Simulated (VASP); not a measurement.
# A VASP study of NbC (Niobocarbide) (PBEsol + D3(BJ)): structure first, properties next, part 4 of 4

Wanted: the relaxed cell of NbC (Niobocarbide) and its properties. The start is a cell from a database of measured crystal structures.

VASP 6.6.1; PBEsol with D3(BJ); plane waves and PAW (Nb_sv, C).

Still holding for the runs below: This run has no spin polarisation. Its electron count is odd, so without a moment it is a metal by construction. The k-mesh is coarse for a metal.

So far. Step 7 (Zone-centre phonons (PBEsol + D3(BJ))): The three acoustic modes come out at zero, and all others are real. By the characters of their eigenvectors the optical modes sort into (cm⁻¹) infrared active: T1u 567. Step 8 (Volume scan with PBEsol + D3(BJ)): The pressure here is 23.54 GPa.

### Step 9. Volume scan with PBEsol + D3(BJ) (run 2)

File INCAR:

```
SYSTEM = NbC
PREC = Accurate
ENCUT = 520
EDIFF = 1E-06
NELM = 100
ISMEAR = 0
SIGMA = 0.05
LREAL = .FALSE.
ALGO = Normal
GGA = PS
IVDW = 12
NBANDS = 14
LASPH = .TRUE.
LORBIT = 11
LWAVE = .FALSE.
LCHARG = .FALSE.
KPAR = 2
ISIF = 2
```

File POSCAR:

```
NbC
1.0
    0.0000000000      2.1783322707      2.1783322707
    2.1783322707      0.0000000000      2.1783322707
    2.1783322707      2.1783322707      0.0000000000
Nb C
1 1
Direct
    0.0000000000      0.0000000000      0.0000000000
    0.5000000000      0.5000000000      0.5000000000
```

File KPOINTS:

```
Automatic mesh
0
Gamma
9 9 9
0 0 0
```

The projector-augmented-wave data sets are Nb_sv and C (PBE family, release 64).

Run with:

```console
$ mpirun -np 2 vasp_std
```

Output:

```text
[... set-up lines as in an earlier step ...]
 entering main loop
       N       E                     dE             d eps       ncg     rms          rms(c)
DAV:   1     0.144518627463E+03    0.14452E+03   -0.91619E+03   980   0.124E+03
DAV:   2    -0.177010696344E+02   -0.16222E+03   -0.15291E+03  1166   0.429E+02
DAV:   3    -0.249953528381E+02   -0.72943E+01   -0.69560E+01  1448   0.774E+01
DAV:   4    -0.253080312929E+02   -0.31268E+00   -0.31151E+00  1302   0.159E+01
DAV:   5    -0.253252381551E+02   -0.17207E-01   -0.17203E-01  1602   0.274E+00    0.141E+01
DAV:   6    -0.218293331938E+02    0.34959E+01   -0.85633E+00  1470   0.322E+01    0.390E+00
DAV:   7    -0.217625774219E+02    0.66756E-01   -0.43491E-01  1230   0.728E+00    0.279E+00
DAV:   8    -0.217607132719E+02    0.18642E-02   -0.13557E-01  1400   0.341E+00    0.122E+00
DAV:   9    -0.217541283443E+02    0.65849E-02   -0.25802E-02  1166   0.132E+00    0.349E-01
DAV:  10    -0.217543982654E+02   -0.26992E-03   -0.23358E-03  1360   0.565E-01    0.433E-02
DAV:  11    -0.217543733058E+02    0.24960E-04   -0.11414E-04  1318   0.142E-01    0.130E-02
DAV:  12    -0.217543719277E+02    0.13781E-05   -0.47963E-06  1306   0.225E-02    0.403E-03
DAV:  13    -0.217543719245E+02    0.32223E-08   -0.21619E-07   712   0.588E-03
   1 F= -.22752034E+02 E0= -.22750411E+02  d E =-.324596E-02
```

The job ended after 3 s (2 MPI ranks of Intel Xeon 6975P-C (Granite Rapids), shared host; peak memory 0.27 GiB).

From OUTCAR (step 9):

```text
   ENCUT  =  520.0 eV  38.22 Ry    6.18 a.u.   5.73  5.73  5.73*2*pi/ulx,y,z

   NELECT =      17.0000    total number of electrons

 E-fermi :  13.5860

 k-point     1 :       0.0000    0.0000    0.0000
  band No.  band energies     occupation
    ...
      7      12.1553      2.00000
      8      12.1553      2.00000
      9      13.3334      2.00000
     10      13.3334      2.00000
     11      13.3334      2.00000
     12      14.0456      0.00000
     13      14.0456      0.00000
     14      22.1548      0.00000

 Edisp (eV)   -0.99766

  Total       1.91530     1.91530     1.91530    -0.00000     0.00000     0.00000
  in kB     148.43808   148.43808   148.43808    -0.00000     0.00000     0.00000
  external pressure =      148.44 kB  Pullay stress =        0.00 kB

 POSITION                                       TOTAL-FORCE (eV/Angst)
 -----------------------------------------------------------------------------------
      0.00000      0.00000      0.00000         0.000000     -0.000000     -0.000000
      2.17833      2.17833      2.17833         0.000000      0.000000      0.000000
 -----------------------------------------------------------------------------------
    total drift:                                0.000000     -0.000000     -0.000000

  FREE ENERGIE OF THE ION-ELECTRON SYSTEM (eV)
  ---------------------------------------------------
  free  energy   TOTEN  =       -22.7520337801 eV

  energy  without entropy=      -22.7487878198  energy(sigma->0) =      -22.75041080

[... 4 parts as in an earlier step ...]

[... 12 further parts left out ...]
```

This step gave:

```yaml
free_energy_toten: -22.75 eV
energy_at_zero_smearing: -22.75 eV
fermi_energy: 13.59 eV
pressure: 14.84 GPa
```

The pressure falls from 23.54 to 14.84 GPa.

The run ends at a pressure of 14.84 GPa.

### Step 10. Volume scan with PBEsol + D3(BJ) (run 3)

INCAR is that of step 9.

File POSCAR:

```
NbC
1.0
    0.0000000000      2.1933557266      2.1933557266
    2.1933557266      0.0000000000      2.1933557266
    2.1933557266      2.1933557266      0.0000000000
Nb C
1 1
Direct
    0.0000000000      0.0000000000      0.0000000000
    0.5000000000      0.5000000000      0.5000000000
```

KPOINTS is that of step 9.

Run with:

```console
$ mpirun -np 2 vasp_std
```

Output:

```text
[... set-up lines as in an earlier step ...]
 entering main loop
       N       E                     dE             d eps       ncg     rms          rms(c)
DAV:   1     0.143969213067E+03    0.14397E+03   -0.92919E+03   980   0.124E+03
DAV:   2    -0.175410224114E+02   -0.16151E+03   -0.15253E+03  1154   0.426E+02
DAV:   3    -0.248779030229E+02   -0.73369E+01   -0.70351E+01  1408   0.794E+01
DAV:   4    -0.253730140109E+02   -0.49511E+00   -0.49459E+00  1402   0.194E+01
[...]
DAV:  11    -0.218046470235E+02    0.21690E-04   -0.13271E-04  1418   0.143E-01    0.172E-02
DAV:  12    -0.218046444628E+02    0.25607E-05   -0.59463E-06  1262   0.273E-02    0.262E-03
DAV:  13    -0.218046444339E+02    0.28822E-07   -0.32810E-07   750   0.646E-03
   1 F= -.22781640E+02 E0= -.22779922E+02  d E =-.343662E-02
```

Run time: 3.2 s. Hardware: 2 MPI ranks; peak memory 0.27 GiB.

OUTCAR, selected parts (step 10):

```text
 Edisp (eV)   -0.97700

  Total       0.92348     0.92348     0.92348     0.00000    -0.00000     0.00000
  in kB      70.11013    70.11013    70.11013     0.00000    -0.00000     0.00000
  external pressure =       70.11 kB  Pullay stress =        0.00 kB

 POSITION                                       TOTAL-FORCE (eV/Angst)
 -----------------------------------------------------------------------------------
      0.00000      0.00000      0.00000         0.000000      0.000000      0.000000
      2.19336      2.19336      2.19336        -0.000000     -0.000000     -0.000000
 -----------------------------------------------------------------------------------
    total drift:                                0.000000     -0.000000     -0.000000

  FREE ENERGIE OF THE ION-ELECTRON SYSTEM (eV)
  ---------------------------------------------------
  free  energy   TOTEN  =       -22.7816399188 eV

  energy  without entropy=      -22.7782033005  energy(sigma->0) =      -22.77992161

[... 1 part as in an earlier step ...]

[... 2 further parts left out ...]
[key lines of the parts left out:]
E-fermi :  13.2704
```

The pressure falls from 14.84 to 7.01 GPa.

The run ends at a pressure of 7.01 GPa.

### Step 11. Volume scan with PBEsol + D3(BJ) (run 4)

INCAR is that of step 10.

File POSCAR:

```
NbC
1.0
    0.0000000000      2.2081761473      2.2081761473
    2.2081761473      0.0000000000      2.2081761473
    2.2081761473      2.2081761473      0.0000000000
Nb C
1 1
Direct
    0.0000000000      0.0000000000      0.0000000000
    0.5000000000      0.5000000000      0.5000000000
```

KPOINTS is that of step 10.

Run with:

```console
$ mpirun -np 2 vasp_std
```

Output:

```text
[... set-up lines as in an earlier step ...]
 entering main loop
       N       E                     dE             d eps       ncg     rms          rms(c)
[... 13 cycles as in an earlier step ...]
   1 F= -.22791265E+02 E0= -.22789466E+02  d E =-.359775E-02
```

It took 3.2 s on 2 MPI ranks; peak memory 0.28 GiB; 5.1 s of CPU time.

OUTCAR, selected parts (step 11):

```text
 Edisp (eV)   -0.95713

[... 6 parts as in an earlier step ...]

[... 1 further part left out ...]
[key lines of the parts left out:]
E-fermi :  12.9651
```

The pressure falls from 7.01 to -0.06 GPa, so it vanishes between these two volumes.

### Step 12. Volume scan with PBEsol + D3(BJ) (run 5)

INCAR is that of step 11.

File POSCAR:

```
NbC
1.0
    0.0000000000      2.2228002566      2.2228002566
    2.2228002566      0.0000000000      2.2228002566
    2.2228002566      2.2228002566      0.0000000000
Nb C
1 1
Direct
    0.0000000000      0.0000000000      0.0000000000
    0.5000000000      0.5000000000      0.5000000000
```

KPOINTS is that of step 11.

Run with:

```console
$ mpirun -np 2 vasp_std
```

Output:

```text
[... set-up lines as in an earlier step ...]
 entering main loop
       N       E                     dE             d eps       ncg     rms          rms(c)
DAV:   1     0.138472867184E+03    0.13847E+03   -0.90998E+03   988   0.122E+03
DAV:   2    -0.186526841910E+02   -0.15713E+03   -0.14900E+03  1166   0.429E+02
DAV:   3    -0.250664367318E+02   -0.64138E+01   -0.62968E+01  1412   0.740E+01
DAV:   4    -0.254395743097E+02   -0.37314E+00   -0.37267E+00  1338   0.177E+01
[...]
DAV:  11    -0.218447569282E+02    0.10787E-04   -0.10051E-04  1388   0.114E-01    0.163E-02
DAV:  12    -0.218447555314E+02    0.13968E-05   -0.49283E-06  1248   0.273E-02    0.332E-03
DAV:  13    -0.218447554868E+02    0.44594E-07   -0.22089E-07   748   0.514E-03
   1 F= -.22782774E+02 E0= -.22780909E+02  d E =-.373073E-02
```

Wall time 3.2 s (2 MPI ranks); peak memory 0.28 GiB; 5.2 s of CPU time.

Parts of OUTCAR (step 12):

```text
 Edisp (eV)   -0.93802

  Total      -0.88294    -0.88294    -0.88294     0.00000     0.00000     0.00000
  in kB     -64.40360   -64.40360   -64.40360     0.00000     0.00000     0.00000
  external pressure =      -64.40 kB  Pullay stress =        0.00 kB

 POSITION                                       TOTAL-FORCE (eV/Angst)
 -----------------------------------------------------------------------------------
      0.00000      0.00000      0.00000         0.000000      0.000000      0.000000
      2.22280      2.22280      2.22280        -0.000000     -0.000000     -0.000000
 -----------------------------------------------------------------------------------
    total drift:                                0.000000     -0.000000     -0.000000

  FREE ENERGIE OF THE ION-ELECTRON SYSTEM (eV)
  ---------------------------------------------------
  free  energy   TOTEN  =       -22.7827740097 eV

  energy  without entropy=      -22.7790432806  energy(sigma->0) =      -22.78090865

[... 1 part as in an earlier step ...]

[... 2 further parts left out ...]
[key lines of the parts left out:]
E-fermi :  12.6699
```

The pressure falls from -0.06 to -6.44 GPa.

The run ends at a pressure of -6.44 GPa.

### Step 13. Volume scan with PBEsol + D3(BJ) (run 6)

INCAR is that of step 12.

File POSCAR:

```
NbC
1.0
    0.0000000000      2.2372344289      2.2372344289
    2.2372344289      0.0000000000      2.2372344289
    2.2372344289      2.2372344289      0.0000000000
Nb C
1 1
Direct
    0.0000000000      0.0000000000      0.0000000000
    0.5000000000      0.5000000000      0.5000000000
```

KPOINTS is that of step 12.

Run with:

```console
$ mpirun -np 2 vasp_std
```

Output:

```text
[... set-up lines as in an earlier step ...]
 entering main loop
       N       E                     dE             d eps       ncg     rms          rms(c)
DAV:   1     0.137126073279E+03    0.13713E+03   -0.91514E+03   980   0.122E+03
DAV:   2    -0.180290381302E+02   -0.15516E+03   -0.14709E+03  1112   0.421E+02
DAV:   3    -0.250525625951E+02   -0.70235E+01   -0.67810E+01  1446   0.754E+01
DAV:   4    -0.254424592190E+02   -0.38990E+00   -0.38948E+00  1342   0.179E+01
[...]
DAV:  11    -0.218384001657E+02    0.11730E-04   -0.98683E-05  1484   0.104E-01    0.170E-02
DAV:  12    -0.218383990867E+02    0.10791E-05   -0.46190E-06  1158   0.257E-02    0.516E-03
DAV:  13    -0.218383988407E+02    0.24598E-06   -0.39617E-07   772   0.711E-03
   1 F= -.22758012E+02 E0= -.22756091E+02  d E =-.384203E-02
```

It took 3 s on 2 MPI ranks; peak memory 0.28 GiB; 4.9 s of CPU time.

OUTCAR, selected parts (step 13):

```text
 Edisp (eV)   -0.91961

  Total      -1.70462    -1.70462    -1.70462    -0.00000     0.00000     0.00000
  in kB    -121.94797  -121.94797  -121.94797    -0.00000     0.00000     0.00000
  external pressure =     -121.95 kB  Pullay stress =        0.00 kB

 POSITION                                       TOTAL-FORCE (eV/Angst)
 -----------------------------------------------------------------------------------
      0.00000      0.00000      0.00000        -0.000000      0.000000      0.000000
      2.23723      2.23723      2.23723         0.000000     -0.000000      0.000000
 -----------------------------------------------------------------------------------
    total drift:                                0.000000     -0.000000     -0.000000

  FREE ENERGIE OF THE ION-ELECTRON SYSTEM (eV)
  ---------------------------------------------------
  free  energy   TOTEN  =       -22.7580117318 eV

  energy  without entropy=      -22.7541697041  energy(sigma->0) =      -22.75609072

[... 1 part as in an earlier step ...]

[... 2 further parts left out ...]
[key lines of the parts left out:]
E-fermi :  12.3840
```

The pressure falls from -6.44 to -12.19 GPa.

The run ends at a pressure of -12.19 GPa.

### Step 14. Volume scan with PBEsol + D3(BJ) (run 7)

A prediction first. A parabola through the 6 pressures of evenly scaled cells so far, P = -0.08 -336.8 t +720 t² GPa with t = ln(V/V₁) and V₁ the volume at scale 1, gives -17.25 GPa at t = +0.0583.

INCAR is that of step 13.

File POSCAR:

```
NbC
1.0
    0.0000000000      2.2514847140      2.2514847140
    2.2514847140      0.0000000000      2.2514847140
    2.2514847140      2.2514847140      0.0000000000
Nb C
1 1
Direct
    0.0000000000      0.0000000000      0.0000000000
    0.5000000000      0.5000000000      0.5000000000
```

KPOINTS is that of step 13.

Run with:

```console
$ mpirun -np 2 vasp_std
```

Output:

```text
[... set-up lines as in an earlier step ...]
 entering main loop
       N       E                     dE             d eps       ncg     rms          rms(c)
DAV:   1     0.141216065337E+03    0.14122E+03   -0.89919E+03   980   0.121E+03
DAV:   2    -0.176574484289E+02   -0.15887E+03   -0.15159E+03  1136   0.426E+02
DAV:   3    -0.250076131453E+02   -0.73502E+01   -0.71417E+01  1418   0.776E+01
DAV:   4    -0.254370247719E+02   -0.42941E+00   -0.42872E+00  1378   0.187E+01
[...]
DAV:  10    -0.218167254906E+02    0.54298E-04   -0.24066E-03  1276   0.502E-01    0.484E-02
DAV:  11    -0.218167121320E+02    0.13359E-04   -0.13623E-04  1530   0.116E-01    0.186E-02
DAV:  12    -0.218167112359E+02    0.89612E-06   -0.51926E-06  1198   0.263E-02
   1 F= -.22718592E+02 E0= -.22716626E+02  d E =-.393310E-02
```

It took 3 s on 2 MPI ranks; peak memory 0.28 GiB; 4.8 s of CPU time.

From OUTCAR (step 14):

```text
 Edisp (eV)   -0.90188

  Total      -2.48134    -2.48134    -2.48134     0.00000    -0.00000     0.00000
  in kB    -174.16437  -174.16437  -174.16437     0.00000    -0.00000     0.00000
  external pressure =     -174.16 kB  Pullay stress =        0.00 kB

 POSITION                                       TOTAL-FORCE (eV/Angst)
 -----------------------------------------------------------------------------------
      0.00000      0.00000      0.00000         0.000000      0.000000      0.000000
      2.25148      2.25148      2.25148        -0.000000      0.000000     -0.000000
 -----------------------------------------------------------------------------------
    total drift:                                0.000000     -0.000000     -0.000000

  FREE ENERGIE OF THE ION-ELECTRON SYSTEM (eV)
  ---------------------------------------------------
  free  energy   TOTEN  =       -22.7185921264 eV

  energy  without entropy=      -22.7146590224  energy(sigma->0) =      -22.71662557

[... 1 part as in an earlier step ...]

[... 2 further parts left out ...]
[key lines of the parts left out:]
E-fermi :  12.1073
```

The pressure falls from -12.19 to -17.42 GPa. The parabola predicted -17.25 GPa, +0.16 GPa off.

### Step 15. Side by side

Times are for 2 MPI ranks of Intel Xeon 6975P-C (Granite Rapids), shared host. The series side by side:

```csv
no.,volume scale,energy above the lowest point (meV/atom),pressure (GPa),time,memory (GiB)
1,0.94,45.38,23.54,3.2 s,0.28
2,0.96,19.53,14.84,3 s,0.27
3,0.98,4.77,7.011,3.2 s,0.27
4,1,0,-0.05884,3.2 s,0.28
5,1.02,4.28,-6.440,3.2 s,0.28
6,1.04,16.69,-12.19,3 s,0.28
7,1.06,36.42,-17.42,3 s,0.28
```

### Step 16. Fit for PBEsol + D3(BJ)

This step: Birch-Murnaghan fit, PBEsol with D3(BJ); plane waves and PAW (VASP 6.6.1).

No new run; the numbers come from the runs before.

This step gave:

```yaml
pressure_derivative_of_the_bulk_modulus: 4.161
r_m_s_error_of_the_fit: 6.26e-6 eV/atom
minimum_inside_the_sampled_range: yes
bulk_modulus: 335.0 GPa
equilibrium_volume_of_the_fit: 10.77 Å³/atom
```

Energy above the fitted minimum against volume:

```csv
volume (Å³/atom),energy above the fitted minimum (eV/atom)
10.121,0.0454
10.336,0.0195
10.552,0.00476
10.767,-1.2e-5
10.982,0.00427
11.198,0.0167
11.413,0.0364
```

The fitted volume lies +0.02 % from the relaxed one.

### Step 17. Summary of results

| Property | Result |
| --- | --- |
| relaxed volume | 10.77 Å³/atom |
| relaxed conventional cell a, b, c | 4.416, 4.416, 4.416 Å |
| space group after relaxing, within 0.02 Å | Fm-3m (No. 225) |
| band gap | none, a metal |
| DOS at the Fermi level | 0.705 states/eV/cell |
| highest zone-centre mode | 567 cm⁻¹ |
| bulk modulus from the fit | 335 GPa |
| volume from the fit | 10.8 Å³/atom |

What this shows: With PBEsol + D3(BJ), NbC (Niobocarbide) relaxes to 10.77 Å³/atom in space group Fm-3m (held by the symmetry of the run), comes out as a metal and has a bulk modulus of 335 GPa. Against the listed cell the volume lies -3.5 %. Band structure (PBEsol + D3(BJ)): Of the bands kept, 3 cross the Fermi level on this path. Zone-centre phonons (PBEsol + D3(BJ)): The highest mode in this list at Γ, 566.7 cm⁻¹, is mostly motion of C (89 % of the kinetic energy). Spin-orbit coupling is left out; it would split some degenerate bands. The k-sampling is coarse for a metal, so the Fermi level, pressures and the shape of the cell carry errors. With an odd electron count and no spin the cell is a metal by construction. Modes at Γ alone can't show that the crystal is stable at other wave vectors. No search among competing phases was made, and a listed structure need not be the one stable at ambient conditions. All values are for a static lattice at zero temperature.

[Lines on the potential files, build, host, timing and source positions are cut from VASP's logs without a mark.]

[Logs are printed without paths, hosts, clocks, repeated set-up lines and the standing remarks that a program may print on its own settings, such as how far it seeks lower states.]

[Hosts, paths, dates, database ids (printed as entryN), source tags and the programs' standing remarks are cut or masked in the printed files.]

[A measured line is paired with the nearest computed mode of its activity, which favours agreement.]

[In band tables of VASP the shares of atoms and orbitals are scaled to a sum of 1 inside the atoms' spheres.]
